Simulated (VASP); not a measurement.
Here is a VASP 6.6.1 calculation.

The input INCAR:

```
SYSTEM = VSe2
PREC = Accurate ; ENCUT = 520
EDIFF = 1E-6 ; ISMEAR = 0
SIGMA = 0.05 ; LREAL = .False.
LASPH = .True. ; NELM = 150
ALGO = Fast ; ISIF = 2
LWAVE = .False. ; LCHARG = .True.
ISPIN = 2 ; MAGMOM = 1 0 0
LORBIT = 11 ; LMAXMIX = 4
LDAU = .True. ; LDAUTYPE = 2
LDAUL = 2 -1 ; LDAUU = 1 0
LDAUJ = 0 0 ; LDAUPRINT = 1
GGA = PE ; LELF = .True.
LVHAR = .True. ; NBANDS = 24
```

File KPOINTS:

```
regular mesh
0
Gamma
  7 7 3
  0 0 0
```

The input POSCAR:

```
VSe2
1.0
    3.3550015500      0.0000000000      0.0000000000
   -1.6775007700      2.9055165700      0.0000000000
    0.0000000000      0.0000000000      6.1339990500
V Se
1 2
Direct
    0.0000000000      0.0000000000      0.0000000000
    0.3333333333      0.6666666667      0.2500000000
    0.6666666667      0.3333333333      0.7500000000
```

Potentials or basis: VASP PAW PBE potentials, release 64 (V_sv, Se).

Command:

```console
$ cat potpaw_PBE.64/V_sv/POTCAR potpaw_PBE.64/Se/POTCAR > POTCAR
$ mpirun -np 1 vasp_std > vasp.out
```

**Question.** Estimate the largest force.

**Answer.** 0.439 eV/Å.

**Question.** What does it give for the band gap on the k mesh?

**Answer.** None (metal or under the smearing width).

**Question.** Estimate the net moment.

**Answer.** 0.77 μB per cell.

Eigenvalues of the final occupation matrices:
| site | spin | trace | eigenvalues |
| --- | --- | --- | --- |
| site 1 d | 1 | 1.96 | 0.34 0.34 0.36 0.46 0.46 |
| site 1 d | 2 | 1.09 | 0.13 0.15 0.15 0.33 0.33 |

 The state reached can hang on the start; a lower one may exist.

The PBE+U single point behind this (3 atoms in its input) took 1.7 min on one MPI rank of Intel Xeon Platinum 8259CL (Skylake/Cascade Lake). The host was shared with other jobs, which can slow a run.
